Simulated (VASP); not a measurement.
# B2Ru (Pmmn) in VASP: single point with PBEsol+D3(BJ)

Aim: the single point of B2Ru with PBEsol+D3(BJ).

Everything below comes from runs of VASP 6.6.1. Logs are shortened: lines on timing, memory, paths and dates and some standing lists are left out, and cuts for length are marked.

### 1 The cell of the first run

Symmetry: Pmmn, No. 59, orthorhombic system. The conventional cell has a = 2.865 Å, b = 4.645 Å, c = 4.045 Å, α = 90.00°, β = 90.00°, γ = 90.00°. Within 2.4 Å of B (site symmetry m) lie 3 B at 1.77 to 1.90 Å and 4 Ru at 2.16 to 2.25 Å. Within 3.0 Å of Ru (site symmetry mm2) lie 8 B at 2.16 to 2.25 Å and 6 Ru at 2.87 to 2.99 Å.

### 2 Single point, PBEsol+D3(BJ)

Contents of POSCAR:

```
B2Ru
1.0
    2.8650000000      0.0000000000      0.0000000000
    0.0000000000      4.6450000000      0.0000000000
    0.0000000000      0.0000000000      4.0450000000
B Ru
4 2
Direct
    0.0000000000      0.8090000000      0.3610000000
    0.0000000000      0.1910000000      0.3610000000
    0.5000000000      0.3090000000      0.6390000000
    0.5000000000      0.6910000000      0.6390000000
    0.0000000000      0.0000000000      0.8492000000
    0.5000000000      0.5000000000      0.1508000000
```

Contents of INCAR.step1:

```
  PREC = Accurate
  ENCUT = 420
  EDIFF = 1E-6
  ISMEAR = 1
  SIGMA = 0.1
  LREAL = False
  LASPH = True
  NELM = 120
  ALGO = Normal
  ISIF = 2
  LWAVE = False
  LCHARG = True
  LMAXMIX = 4
  GGA = PS
  IVDW = 12
  NBANDS = 29
  GGA_COMPAT = False
  NEDOS = 2001
  LORBIT = 11
```

Contents of KPOINTS.step1:

```
regular mesh
0
Gamma
  9 6 7
```

Contents of INCAR.step2:

```
  PREC = Accurate
  ENCUT = 420
  EDIFF = 1E-6
  ISMEAR = -5
  SIGMA = 0.1
  LREAL = False
  LASPH = True
  NELM = 120
  ALGO = Normal
  ISIF = 2
  LWAVE = False
  LCHARG = False
  LMAXMIX = 4
  GGA = PS
  IVDW = 12
  LORBIT = 10
  NEDOS = 2001
  ICHARG = 11
  GGA_COMPAT = False
```

Contents of KPOINTS.step2:

```
regular mesh
0
Gamma
  14 9 11
```

Potentials or basis: VASP PAW PBE potentials, release 64 (B, Ru_pv).

On the command line:

```sh
$ cat potpaw_PBE.64/B/POTCAR potpaw_PBE.64/Ru_pv/POTCAR > POTCAR
$ cp INCAR.step1 INCAR
$ cp KPOINTS.step1 KPOINTS
$ mpirun -np 1 vasp_std > vasp.out
$ cp INCAR.step2 INCAR
$ cp KPOINTS.step2 KPOINTS
$ mpirun -np 1 vasp_std > vasp.out
```

OUTCAR:

```text
PREC = Accurate
   ENCUT = 420
   EDIFF = 1E-6
   ISMEAR = -5
   LREAL = False
   LASPH = True
   NELM = 120
   ISIF = 2
   GGA = PS
   IVDW = 12
   LORBIT = 10
   ICHARG = 11
 IVDW          = 12

 ion  position               nearest neighbor table
   1  0.000  0.809  0.361-   2 1.77   4 1.90   4 1.90   5 2.16   6 2.20   6 2.20   5 2.25
   2  0.000  0.191  0.361-   1 1.77   3 1.90   3 1.90   5 2.16   6 2.20   6 2.20   5 2.25
   3  0.500  0.309  0.639-   4 1.77   2 1.90   2 1.90   6 2.16   5 2.20   5 2.20   6 2.25
   4  0.500  0.691  0.639-   3 1.77   1 1.90   1 1.90   6 2.16   5 2.20   5 2.20   6 2.25
   5  0.000  0.000  0.849-   1 2.16   2 2.16   3 2.20   4 2.20   3 2.20   4 2.20   1 2.25   2 2.25
                             6 2.99   6 2.99   6 2.99   6 2.99
   6  0.500  0.500  0.151-   3 2.16   4 2.16   1 2.20   2 2.20   1 2.20   2 2.20   3 2.25   4 2.25
                             5 2.99   5 2.99   5 2.99   5 2.99

  LATTYP: Found a simple orthorhombic cell.
 ALAT       =     2.8650000000
 B/A-ratio  =     1.4118673647
 C/A-ratio  =     1.6212914485

  Lattice vectors:

 A1 = (  -2.8650000000,   0.0000000000,   0.0000000000)
 A2 = (   0.0000000000,   0.0000000000,   4.0450000000)
 A3 = (   0.0000000000,   4.6450000000,   0.0000000000)

Analysis of symmetry for initial positions (statically):
=====================================================================
 Subroutine PRICEL returns:
 Original cell was already a primitive cell.

 Routine SETGRP: Setting up the symmetry group for a
 simple orthorhombic supercell.

 Subroutine GETGRP returns: Found  8 space group operations
 (whereof  4 operations were pure point group operations)
 out of a pool of  8 trial point group operations.

The static configuration has the point symmetry C_2v.
 The point group associated with its full space group is D_2h.

Analysis of symmetry for dynamics (positions and initial velocities):
=====================================================================
 Subroutine PRICEL returns:
 Original cell was already a primitive cell.

 Routine SETGRP: Setting up the symmetry group for a
 simple orthorhombic supercell.

 Subroutine GETGRP returns: Found  8 space group operations
 (whereof  4 operations were pure point group operations)
 out of a pool of  8 trial point group operations.

The dynamic configuration has the point symmetry C_2v.
 The point group associated with its full space group is D_2h.

 Subroutine INISYM returns: Found  8 space group operations
 (whereof  4 operations are pure point group operations),
 and found     1 'primitive' translations

----------------------------------------------------------------------------------------

                                     Primitive cell

  volume of cell :      53.8306

  direct lattice vectors                    reciprocal lattice vectors
     2.865000000  0.000000000  0.000000000     0.349040140  0.000000000  0.000000000
     0.000000000  4.645000000  0.000000000     0.000000000  0.215285253  0.000000000
     0.000000000  0.000000000  4.045000000     0.000000000  0.000000000  0.247218789

  length of vectors
     2.865000000  4.645000000  4.045000000     0.349040140  0.215285253  0.247218789

  position of ions in fractional coordinates (direct lattice)
     0.000000000  0.809000000  0.361000000
     0.000000000  0.191000000  0.361000000
     0.500000000  0.309000000  0.639000000
     0.500000000  0.691000000  0.639000000
     0.000000000  0.000000000  0.849200000
     0.500000000  0.500000000  0.150800000

  ion indices of the primitive-cell ions
   primitive index   ion index
                 1           1
                 2           2
                 3           3
                 4           4
                 5           5
                 6           6

----------------------------------------------------------------------------------------

 KPOINTS: regular mesh

Automatic generation of k-mesh.
 Grid dimensions read from file:
 generate k-points for:   14    9   11

 Generating k-lattice:

  Cartesian coordinates                     Fractional coordinates (reciprocal lattice)
     0.024931439  0.000000000  0.000000000     0.071428571  0.000000000  0.000000000
     0.000000000  0.023920584  0.000000000     0.000000000  0.111111111  0.000000000
     0.000000000  0.000000000  0.022474435     0.000000000  0.000000000  0.090909091

  Length of vectors
     0.024931439  0.023920584  0.022474435

  Shift w.r.t. Gamma in fractional coordinates (k-lattice)
     0.000000000  0.000000000  0.000000000

 TETIRR: Found   4137 inequivalent tetrahedra from     8316

 Subroutine IBZKPT returns following result:
 ===========================================

 Found    240 irreducible k-points:

 Following reciprocal coordinates:
            Coordinates               Weight
  0.000000  0.000000  0.000000      1.000000
  0.071429  0.000000  0.000000      2.000000
  0.142857  0.000000  0.000000      2.000000
  0.214286  0.000000  0.000000      2.000000
  0.285714  0.000000  0.000000      2.000000
  0.357143  0.000000  0.000000      2.000000
[... 16 lines left out ...]
  0.428571  0.222222  0.000000      4.000000
  0.500000  0.222222  0.000000      2.000000
 [... further k-points ...]
   k-points           NKPTS =    240   k-points in BZ     NKDIM =    240   number of bands    NBANDS=     24
   number of dos      NEDOS =   2001   number of ions     NIONS =      6
   total plane-waves  NPLWV =  17920
   dimension x,y,z NGX =    20 NGY =   32 NGZ =   28
   dimension x,y,z NGXF=    40 NGYF=   64 NGZF=   56
   ions per type =               4   2
   NGX,Y,Z   is equivalent  to a cutoff of  11.61, 11.45, 11.51 a.u.
   NGXF,Y,Z  is equivalent  to a cutoff of  23.21, 22.91, 23.02 a.u.
 SYSTEM =  unknown system
   PREC   = accura    normal or accurate (medium, high low for compatibility)
   ISTART =      0    job   : 0-new  1-cont  2-samecut
   ICHARG =     11    charge: 1-file 2-atom 10-const
   ISPIN  =      1    spin polarized calculation?
   LNONCOLLINEAR =      F non collinear calculations
   LSORBIT =      F    spin-orbit coupling
   LASPH  =      T    aspherical Exc in radial PAW
   ENCUT  =  420.0 eV  30.87 Ry    5.56 a.u.   4.79  7.76  6.76*2*pi/ulx,y,z
   NELM   =    120;   NELMIN=  2; NELMDL=  0     # of ELM steps
   EDIFF  = 0.1E-05   stopping-criterion for ELM
   LREAL  =      F    real-space projection
   EDIFFG = 0.1E-04   stopping-criterion for IOM
   NSW    =      0    number of steps for IOM
   IBRION =     -1    ionic relax: 0-MD 1-quasi-New 2-CG
   NFREE  =      0    steps in history (QN), initial steepest desc. (CG)
   ISIF   =      2    stress and relaxation
   ISYM   =      2    0-nonsym 1-usesym 2-fastsym
   POTIM  = 0.5000    time-step for ionic-motion
   TEBEG  =    0.0;   TEEND  =   0.0 temperature during run
   PSTRESS=    0.0 pullay stress
   NELECT =      40.0000    total number of electrons
   NUPDOWN=      -1.0000    fix difference up-down
   EMIN   =  10.00;   EMAX   =-10.00  energy-range for DOS
   EFERMI =   0.00;   METHOD = LEGACY
   ISMEAR =    -5;   SIGMA  =   0.10  broadening in eV -4-tet -1-fermi 0-gaus
   EFERMI_NEDOS =   21; number of points for ismear=-14 and -15
   IALGO  =     38    algorithm
   IMIX   =      4    mixing-type and parameters
     AMIX     =   0.40;   BMIX     =  1.00
     AMIX_MAG =   1.60;   BMIX_MAG =  1.00
  volume/ion in A,a.u.               =       8.97        60.54
  Fermi-wavevector in a.u.,A,eV,Ry     =   1.482809  2.802103 29.915435  2.198722
  Thomas-Fermi vector in A             =   2.596549
   LORBIT       =     10    0 simple, 1 ext, 2 COOP (PROOUT), +10 PAW based schemes
   GGA     = PS    functional components
   LHFCALC =     F    Hartree Fock is set to
   AEXX    =    0.0000 exact exchange contribution
   IVDW    =    12    specifies the selected vdW correction
   LEPSILON=     F    determine dielectric tensor
   LRPA    =     F    only Hartree local field effects (RPA)
 non-spin polarized calculation
 Fermi weights with tetrahedron method with Bloechl corrections
  energy-cutoff  :      420.00
  volume of cell :       53.83
 maximum number of plane-waves:      1070
 NGX is ok and might be reduce to    20

 number of electron      40.0000011 magnetization

 Free energy of the ion-electron system (eV)
  ---------------------------------------------------
  ext. energy  EPLUGINS =         0.00000000
  ---------------------------------------------------
  free energy    TOTEN  =       -50.37850192 eV

  energy without entropy =      -50.37850192  energy(sigma->0) =      -50.37850192

 E-fermi :  10.4657     XC(G=0): -13.2503

 val. band max:       10.5547364388   @ k =   0.5000   0.0000   0.3636
 cond. band min:      10.3588103225   @ k =   0.5000   0.0000   0.4545
 fundamental gap:     -0.1959261163
 Fermi energy:        10.4657184678

 k-point     1 :       0.0000    0.0000    0.0000
  band No.  band energies     occupation
      1     -33.3395      2.00000
      2     -33.3005      2.00000
      3     -33.1090      2.00000
      4     -32.8732      2.00000
      5     -32.8172      2.00000
      6     -32.7518      2.00000
[... 16 lines left out ...]
     23      14.3187      0.00000
     24      14.8218      0.00000

 k-point     2 :       0.0714    0.0000    0.0000
  band No.  band energies     occupation
      1     -33.3377      2.00000
      2     -33.2998      2.00000
      3     -33.1044      2.00000
      4     -32.8747      2.00000
      5     -32.8317      2.00000
      6     -32.7684      2.00000
[... 16 lines left out ...]
     23      14.3057      0.00000
     24      14.5471      0.00000
[... 565 lines left out ...]
     23      13.2232      0.00000
     24      13.6099      0.00000

 k-point    24 :       0.5000    0.2222    0.0000
  band No.  band energies     occupation
      1     -33.2936      2.00000
      2     -33.2936      2.00000
      3     -33.1086      2.00000
      4     -33.1086      2.00000
      5     -32.9368      2.00000
      6     -32.9368      2.00000
[... 16 lines left out ...]
     23      13.3404      0.00000
     24      13.3404      0.00000

 [... further k-points ...]

------------------------ aborting loop because EDIFF is reached ----------------------------------------

 Edisp (eV)   -1.82215

 E8    (eV) :    -1.1356

  FORCE on cell =-STRESS in cart. coord.  units (eV):
  Direction    XX          YY          ZZ          XY          YZ          ZX
  --------------------------------------------------------------------------------------
  -------------------------------------------------------------------------------------
  Total      -3.89146    -2.48863    -2.95872     0.00000     0.00000     0.00000
  in kB    -115.82294   -74.07009   -88.06141     0.00000     0.00000     0.00000
  external pressure =      -92.65 kB  Pullay stress =        0.00 kB

 VOLUME and BASIS-vectors are now :
 -----------------------------------------------------------------------------
  energy-cutoff  :      420.00
  volume of cell :       53.83
      direct lattice vectors                 reciprocal lattice vectors
     2.865000000  0.000000000  0.000000000     0.349040140  0.000000000  0.000000000
     0.000000000  4.645000000  0.000000000     0.000000000  0.215285253  0.000000000
     0.000000000  0.000000000  4.045000000     0.000000000  0.000000000  0.247218789

 POSITION                                       TOTAL-FORCE (eV/Angst)
 -----------------------------------------------------------------------------------
      0.00000      3.75780      1.46024         0.000000     -0.519573      0.091167
      0.00000      0.88720      1.46024         0.000000      0.519573      0.091167
      1.43250      1.43530      2.58476        -0.000000     -0.519573     -0.091167
      1.43250      3.20970      2.58476        -0.000000      0.519573     -0.091167
      0.00000      0.00000      3.43501         0.000000      0.000000     -0.297667
      1.43250      2.32250      0.60999         0.000000      0.000000      0.297667
 -----------------------------------------------------------------------------------
    total drift:                               -0.000000      0.000000     -0.000000

  FREE ENERGIE OF THE ION-ELECTRON SYSTEM (eV)
  ---------------------------------------------------
  free  energy   TOTEN  =       -52.2006498004 eV

  energy  without entropy=      -52.2006498004  energy(sigma->0) =      -52.20064980

 total charge

# of ion       s       p       d       tot
------------------------------------------
    1        0.682   1.197   0.000   1.879
    2        0.682   1.197   0.000   1.879
    3        0.682   1.197   0.000   1.879
    4        0.682   1.197   0.000   1.879
    5        0.374   6.402   6.121  12.897
    6        0.374   6.402   6.121  12.897
--------------------------------------------------
tot          3.477  17.590  12.243  33.310
```

Run time: 4.5 min. Hardware: 1 thread of Intel Xeon (Emerald Rapids), shared host; peak memory 0.3 GiB.

Results:

* Valence electrons inside the program's atomic spheres: B 1.88; Ru 12.90
* Dispersion energy per atom: -0.304 eV

Levels at points of the mesh, in eV from the Fermi level:
| k point | band 17 | band 18 | band 19 | band 20 | band 21 | band 22 | band 23 | band 24 |
| --- | --- | --- | --- | --- | --- | --- | --- | --- |
| (0.00, 0.00, 0.00) | -3.03 | -2.20 | -1.75 | -1.09 | 0.00 | 1.77 | 3.85 | 4.36 |
| (0.50, 0.00, 0.00) | -2.23 | -2.23 | 0.59 | 0.59 | 1.69 | 1.69 | 1.74 | 1.74 |

Caveat: the PAW data sets were made with another functional, which shifts forces and pressure a little.
